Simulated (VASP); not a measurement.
# TlPd3 (P4/mmm) in VASP: single point with PBEsol+D3(BJ)

Aim: the single point of TlPd3 with PBEsol+D3(BJ).

Everything below comes from runs of VASP 6.6.1. Logs are shortened: lines on timing, memory, paths and dates and some standing lists are left out, and cuts for length are marked.

## (1) The cell of the first run

It takes space group P4/mmm (No. 123, tetragonal). Conventional cell: a = 4.048 Å, b = 4.048 Å, c = 4.065 Å, α = 90.00°, β = 90.00°, γ = 90.00°. Tl (site symmetry 4/mmm) has 12 Pd at 2.86 to 2.87 Å within 3.8 Å. Within 3.8 Å of Pd (site symmetry 4/mmm) lie 4 Tl at 2.86 Å and 8 Pd at 2.87 Å. Within 3.8 Å of Pd (site symmetry mmm) lie 8 Pd at 2.86 to 2.87 Å and 4 Tl at 2.87 Å.

## (2) Single point, PBEsol+D3(BJ)

INCAR reads:

```
PREC = Accurate
ENCUT = 500
EDIFF = 1E-6
ISMEAR = 1
SIGMA = 0.05
LREAL = F
LASPH = T
NELM = 120
ALGO = Normal
ISIF = 2
LWAVE = F
LCHARG = F
GGA = PS
IVDW = 12
NBANDS = 30
GGA_COMPAT = F
```

KPOINTS reads:

```
Automatic mesh
0
Gamma
  6 6 6
```

POSCAR reads:

```
TlPd3
1.0
    4.0477249500      0.0000000000      0.0000000000
    0.0000000000      4.0477249500      0.0000000000
    0.0000000000      0.0000000000      4.0653953400
Tl Pd
1 3
Direct
    0.0000000000      0.0000000000      0.0000000000
    0.5000000012      0.5000000012      0.0000000000
    0.5000000012      0.0000000000      0.5000000000
    0.0000000000      0.5000000012      0.5000000000
```

Potentials or basis: VASP PAW PBE potentials, release 64 (Tl_d, Pd).

Launch:

```console
$ cat potpaw_PBE.64/Tl_d/POTCAR potpaw_PBE.64/Pd/POTCAR > POTCAR
$ mpirun -np 1 vasp_std > vasp.out
```

OUTCAR:

```text
PREC = Accurate
   ENCUT = 500
   EDIFF = 1E-6
   ISMEAR = 1
   LREAL = F
   LASPH = T
   NELM = 120
   ISIF = 2
   GGA = PS
   IVDW = 12
 IVDW          = 12

 ion  position               nearest neighbor table
   1  0.000  0.000  0.000-   2 2.86   2 2.86   2 2.86   2 2.86   3 2.87   4 2.87   3 2.87   4 2.87
                             3 2.87   4 2.87   4 2.87   3 2.87
   2  0.500  0.500  0.000-   1 2.86   1 2.86   1 2.86   1 2.86   4 2.87   3 2.87   4 2.87   3 2.87
                             3 2.87   4 2.87   4 2.87   3 2.87
   3  0.500  0.000  0.500-   4 2.86   4 2.86   4 2.86   4 2.86   1 2.87   2 2.87   2 2.87   1 2.87
                             2 2.87   1 2.87   2 2.87   1 2.87
   4  0.000  0.500  0.500-   3 2.86   3 2.86   3 2.86   3 2.86   1 2.87   1 2.87   2 2.87   2 2.87
                             2 2.87   1 2.87   2 2.87   1 2.87

  LATTYP: Found a simple tetragonal cell.
 ALAT       =     4.0477249500
 C/A-ratio  =     1.0043655115

  Lattice vectors:

 A1 = (   4.0477249500,   0.0000000000,   0.0000000000)
 A2 = (   0.0000000000,   4.0477249500,   0.0000000000)
 A3 = (   0.0000000000,   0.0000000000,   4.0653953400)

Analysis of symmetry for initial positions (statically):
=====================================================================
 Subroutine PRICEL returns:
 Original cell was already a primitive cell.

 Routine SETGRP: Setting up the symmetry group for a
 simple tetragonal supercell.

 Subroutine GETGRP returns: Found 16 space group operations
 (whereof 16 operations were pure point group operations)
 out of a pool of 16 trial point group operations.

The static configuration has the point symmetry D_4h.

Analysis of symmetry for dynamics (positions and initial velocities):
=====================================================================
 Subroutine PRICEL returns:
 Original cell was already a primitive cell.

 Routine SETGRP: Setting up the symmetry group for a
 simple tetragonal supercell.

 Subroutine GETGRP returns: Found 16 space group operations
 (whereof 16 operations were pure point group operations)
 out of a pool of 16 trial point group operations.

The dynamic configuration has the point symmetry D_4h.

 Subroutine INISYM returns: Found 16 space group operations
 (whereof 16 operations are pure point group operations),
 and found     1 'primitive' translations

----------------------------------------------------------------------------------------

                                     Primitive cell

  volume of cell :      66.6078

  direct lattice vectors                    reciprocal lattice vectors
     4.047724950  0.000000000  0.000000000     0.247052360  0.000000000  0.000000000
     0.000000000  4.047724950  0.000000000     0.000000000  0.247052360  0.000000000
     0.000000000  0.000000000  4.065395340     0.000000000  0.000000000  0.245978537

  length of vectors
     4.047724950  4.047724950  4.065395340     0.247052360  0.247052360  0.245978537

  position of ions in fractional coordinates (direct lattice)
     0.000000000  0.000000000  0.000000000
     0.500000001  0.500000001  0.000000000
     0.500000001  0.000000000  0.500000000
     0.000000000  0.500000001  0.500000000

  ion indices of the primitive-cell ions
   primitive index   ion index
                 1           1
                 2           2
                 3           3
                 4           4

----------------------------------------------------------------------------------------

 KPOINTS: Automatic mesh

Automatic generation of k-mesh.
 Grid dimensions read from file:
 generate k-points for:    6    6    6

 Generating k-lattice:

  Cartesian coordinates                     Fractional coordinates (reciprocal lattice)
     0.041175393  0.000000000  0.000000000     0.166666667  0.000000000  0.000000000
     0.000000000  0.041175393  0.000000000     0.000000000  0.166666667  0.000000000
     0.000000000  0.000000000  0.040996423     0.000000000  0.000000000  0.166666667

  Length of vectors
     0.041175393  0.041175393  0.040996423

  Shift w.r.t. Gamma in fractional coordinates (k-lattice)
     0.000000000  0.000000000  0.000000000

 Subroutine IBZKPT returns following result:
 ===========================================

 Found     40 irreducible k-points:

 Following reciprocal coordinates:
            Coordinates               Weight
  0.000000  0.000000  0.000000      1.000000
  0.166667  0.000000  0.000000      4.000000
  0.333333  0.000000  0.000000      4.000000
  0.500000  0.000000  0.000000      2.000000
  0.166667  0.166667  0.000000      4.000000
  0.333333  0.166667  0.000000      8.000000
[... 16 lines left out ...]
  0.333333  0.000000  0.333333      8.000000
  0.500000  0.000000  0.333333      4.000000
 [... further k-points ...]
   k-points           NKPTS =     40   k-points in BZ     NKDIM =     40   number of bands    NBANDS=     30
   number of dos      NEDOS =    301   number of ions     NIONS =      4
   total plane-waves  NPLWV =  27000
   dimension x,y,z NGX =    30 NGY =   30 NGZ =   30
   dimension x,y,z NGXF=    60 NGYF=   60 NGZF=   60
   ions per type =               1   3
   NGX,Y,Z   is equivalent  to a cutoff of  12.32, 12.32, 12.27 a.u.
   NGXF,Y,Z  is equivalent  to a cutoff of  24.64, 24.64, 24.54 a.u.
 SYSTEM =  unknown system
   PREC   = accura    normal or accurate (medium, high low for compatibility)
   ISTART =      0    job   : 0-new  1-cont  2-samecut
   ICHARG =      2    charge: 1-file 2-atom 10-const
   ISPIN  =      1    spin polarized calculation?
   LNONCOLLINEAR =      F non collinear calculations
   LSORBIT =      F    spin-orbit coupling
   LASPH  =      T    aspherical Exc in radial PAW
   ENCUT  =  500.0 eV  36.75 Ry    6.06 a.u.   7.38  7.38  7.41*2*pi/ulx,y,z
   NELM   =    120;   NELMIN=  2; NELMDL= -5     # of ELM steps
   EDIFF  = 0.1E-05   stopping-criterion for ELM
   LREAL  =      F    real-space projection
   EDIFFG = 0.1E-04   stopping-criterion for IOM
   NSW    =      0    number of steps for IOM
   IBRION =     -1    ionic relax: 0-MD 1-quasi-New 2-CG
   NFREE  =      0    steps in history (QN), initial steepest desc. (CG)
   ISIF   =      2    stress and relaxation
   ISYM   =      2    0-nonsym 1-usesym 2-fastsym
   POTIM  = 0.5000    time-step for ionic-motion
   TEBEG  =    0.0;   TEEND  =   0.0 temperature during run
   PSTRESS=    0.0 pullay stress
   NELECT =      43.0000    total number of electrons
   NUPDOWN=      -1.0000    fix difference up-down
   EMIN   =  10.00;   EMAX   =-10.00  energy-range for DOS
   EFERMI =   0.00;   METHOD = LEGACY
   ISMEAR =     1;   SIGMA  =   0.05  broadening in eV -4-tet -1-fermi 0-gaus
   EFERMI_NEDOS =   21; number of points for ismear=-14 and -15
   IALGO  =     38    algorithm
   IMIX   =      4    mixing-type and parameters
     AMIX     =   0.40;   BMIX     =  1.00
     AMIX_MAG =   1.60;   BMIX_MAG =  1.00
  volume/ion in A,a.u.               =      16.65       112.37
  Fermi-wavevector in a.u.,A,eV,Ry     =   1.414890  2.673755 27.237696  2.001914
  Thomas-Fermi vector in A             =   2.536385
   LORBIT       =      0    0 simple, 1 ext, 2 COOP (PROOUT), +10 PAW based schemes
   GGA     = PS    functional components
   LHFCALC =     F    Hartree Fock is set to
   AEXX    =    0.0000 exact exchange contribution
   IVDW    =    12    specifies the selected vdW correction
   LEPSILON=     F    determine dielectric tensor
   LRPA    =     F    only Hartree local field effects (RPA)
 non-spin polarized calculation
 Methfessel and Paxton  Order N= 1 SIGMA  =   0.05
  energy-cutoff  :      500.00
  volume of cell :       66.61
 maximum number of plane-waves:      1743
 NGX is ok and might be reduce to    30
   NGX = 15   NGY = 15   NGZ = 15

 number of electron      42.9999992 magnetization

 Free energy of the ion-electron system (eV)
  ---------------------------------------------------
  ext. energy  EPLUGINS =         0.00000000
  ---------------------------------------------------
  free energy    TOTEN  =       -21.30096608 eV

  energy without entropy =      -21.30168540  energy(sigma->0) =      -21.30120586

 E-fermi :   9.0927     XC(G=0): -12.8115

 val. band max:        9.0924718048   @ k =   0.1667   0.1667   0.0000
 cond. band min:       9.0960040857   @ k =   0.3333   0.3333   0.0000
 fundamental gap:      0.0035322809
 Fermi energy:         9.0926640088

 k-point     1 :       0.0000    0.0000    0.0000
  band No.  band energies     occupation
      1      -2.1716      2.00000
      2      -2.1667      2.00000
      3      -2.0414      2.00000
      4      -2.0350      2.00000
      5      -2.0350      2.00000
      6      -0.1537      2.00000
[... 22 lines left out ...]
     29      19.3456      0.00000
     30      19.3456      0.00000

 k-point     2 :       0.1667    0.0000    0.0000
  band No.  band energies     occupation
      1      -2.1435      2.00000
      2      -2.1092      2.00000
      3      -2.0276      2.00000
      4      -2.0192      2.00000
      5      -2.0138      2.00000
      6       0.1229      2.00000
[... 22 lines left out ...]
     29      19.0736      0.00000
     30      19.2450      0.00000

 k-point     3 :       0.3333    0.0000    0.0000
  band No.  band energies     occupation
      1      -2.0941      2.00000
      2      -2.0127      2.00000
      3      -1.9901      2.00000
      4      -1.9739      2.00000
      5      -1.9702      2.00000
      6       0.8962      2.00000
[... 22 lines left out ...]
     29      18.4316      0.00000
     30      18.5608      0.00000

 k-point     4 :       0.5000    0.0000    0.0000
  band No.  band energies     occupation
      1      -2.0693      2.00000
      2      -2.0052      2.00000
      3      -1.9506      2.00000
      4      -1.9479      2.00000
      5      -1.9315      2.00000
      6       1.5811      2.00000
[... 616 lines left out ...]
     29      19.3477      0.00000
     30      20.5726      0.00000

 k-point    23 :       0.3333    0.0000    0.3333
  band No.  band energies     occupation
      1      -2.0521      2.00000
      2      -1.9986      2.00000
      3      -1.9699      2.00000
      4      -1.9592      2.00000
      5      -1.8592      2.00000
      6       1.6538      2.00000
[... 22 lines left out ...]
     29      19.2135      0.00000
     30      19.6386      0.00000

 k-point    24 :       0.5000    0.0000    0.3333
  band No.  band energies     occupation
      1      -2.0610      2.00000
      2      -1.9923      2.00000
      3      -1.9593      2.00000
      4      -1.9497      2.00000
      5      -1.8063      2.00000
      6       2.0574      2.00000
[... 22 lines left out ...]
     29      19.9970      0.00000
     30      20.6088      0.00000

 [... further k-points ...]

------------------------ aborting loop because EDIFF is reached ----------------------------------------

 Edisp (eV)   -2.31876

 E8    (eV) :    -1.5992

  FORCE on cell =-STRESS in cart. coord.  units (eV):
  Direction    XX          YY          ZZ          XY          YZ          ZX
  --------------------------------------------------------------------------------------
  -------------------------------------------------------------------------------------
  Total      -4.39342    -4.39342    -4.35844     0.00000     0.00000     0.00000
  in kB    -105.67904  -105.67904  -104.83749     0.00000     0.00000     0.00000
  external pressure =     -105.40 kB  Pullay stress =        0.00 kB

 VOLUME and BASIS-vectors are now :
 -----------------------------------------------------------------------------
  energy-cutoff  :      500.00
  volume of cell :       66.61
      direct lattice vectors                 reciprocal lattice vectors
     4.047724950  0.000000000  0.000000000     0.247052360  0.000000000  0.000000000
     0.000000000  4.047724950  0.000000000     0.000000000  0.247052360  0.000000000
     0.000000000  0.000000000  4.065395340     0.000000000  0.000000000  0.245978537

 POSITION                                       TOTAL-FORCE (eV/Angst)
 -----------------------------------------------------------------------------------
      0.00000      0.00000      0.00000         0.000000      0.000000      0.000000
      2.02386      2.02386      0.00000         0.000000      0.000000      0.000000
      2.02386      0.00000      2.03270         0.000000      0.000000      0.000000
      0.00000      2.02386      2.03270         0.000000      0.000000      0.000000
 -----------------------------------------------------------------------------------
    total drift:                               -0.000002     -0.000002      0.000000

  FREE ENERGIE OF THE ION-ELECTRON SYSTEM (eV)
  ---------------------------------------------------
  free  energy   TOTEN  =       -23.6197227798 eV

  energy  without entropy=      -23.6204421028  energy(sigma->0) =      -23.61996255
```

Wall time 44 s (1 thread of AMD EPYC 7R13 (Zen 3), shared host); peak memory 0.19 GiB.

Results:

| Item | Value |
| --- | --- |
| Free energy | -23.6197 eV |
| Pressure | -10.5 GPa |
| Band gap on the k mesh | zero (an odd number of electrons rules out a gap without spin polarisation) |
| Dispersion energy per atom | -0.580 eV |

Stress tensor (GPa, compression positive):
```
-10.57   0.00   0.00
  0.00 -10.57   0.00
  0.00   0.00 -10.48
```

Levels at points of the mesh, in eV from the Fermi level:
| k point | band 19 | band 20 | band 21 | band 22 | band 23 | band 24 |
| --- | --- | --- | --- | --- | --- | --- |
| (0.00, 0.00, 0.00) | 0.22 | 0.22 | 0.24 | 1.24 | 1.31 | 1.31 |
| (0.50, 0.00, 0.00) | -1.38 | -1.28 | -0.60 | 0.22 | 4.91 | 5.65 |
| (0.50, 0.50, 0.00) | -1.26 | -1.08 | -0.44 | 0.06 | 1.43 | 1.43 |
| (0.00, 0.00, 0.50) | -1.41 | -1.28 | -0.58 | 0.25 | 4.95 | 5.66 |
| (0.50, 0.00, 0.50) | -1.28 | -1.09 | -0.45 | 0.04 | 1.40 | 1.40 |
| (0.50, 0.50, 0.50) | -1.05 | -1.03 | -0.09 | -0.07 | -0.07 | 0.92 |

Caveat: the cell stands under tension; the PAW data sets were made with another functional, which shifts forces and pressure a little; spin-orbit coupling is left out, which moves the levels of the heavy elements.
